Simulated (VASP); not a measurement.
Runs of VASP 6.6.1 on HfSc. It takes space group P-6m2 (No. 187, hexagonal). Conventional cell: a = 3.207 Å, b = 3.207 Å, c = 5.046 Å, α = 90.00°, β = 90.00°, γ = 120.00°. Hf (site symmetry -6m2) has 6 Sc at 3.13 Å and 6 Hf at 3.21 Å as nearest neighbours. Sc (site symmetry -6m2) has 6 Hf at 3.13 Å and 6 Sc at 3.21 Å as nearest neighbours. The cell comes from a database or a generator and needn't be the stable form of this composition.

```csv
task,cell,k mesh,cutoff (eV),target pressure,mesh quality,gap on the mesh (eV),pressure (GPa)
relaxation of cell and atoms,relaxed to -1 GPa,15 × 15 × 8,600,-1 GPa,not flagged,none,-1.0
relaxation of cell and atoms,relaxed,15 × 15 × 8,600,-,not flagged,none,0.0
single point,"P-6m2, 22.52 Å³/atom",15 × 15 × 8,520,-,not flagged,none,-1.1
single point,"P-6m2, 22.25 Å³/atom",15 × 15 × 8,520,-,not flagged,none,-0.1
single point,"P-6m2, 23.2 Å³/atom",6 × 6 × 4,520,-,coarse,none,(a)
```

Alike in all rows: level PBEsol; potentials or basis VASP PAW PBE potentials, release 64 (Hf_pv, Sc_sv); no spin polarisation; smearing gaussian 0.1 eV.

Question: Estimate the missing entries.

Answer: (a) -3.7.

Caveats: some runs use coarse meshes; the PAW data sets were made with another functional, which shifts forces and pressure a little; the cell is relaxed towards a set pressure, so the enthalpy falls and the energy may rise (some runs).

A k mesh can miss the band edges, and the runs leave out spin-orbit coupling on Hf.

A gap of «none» marks a metal or a gap under the smearing width.

Wall-clock times with 2 atoms in the input: PBEsol single point (3 runs), 18 to 65 s each; PBEsol cell relaxation (2 runs), 3.2 to 8.6 min each. They ran on one MPI rank of AMD EPYC 9R45 (Zen 5). Launch command: `mpirun -np 1 vasp_std > vasp.out`. This isn't a like-for-like benchmark. The hosts were shared with other jobs.
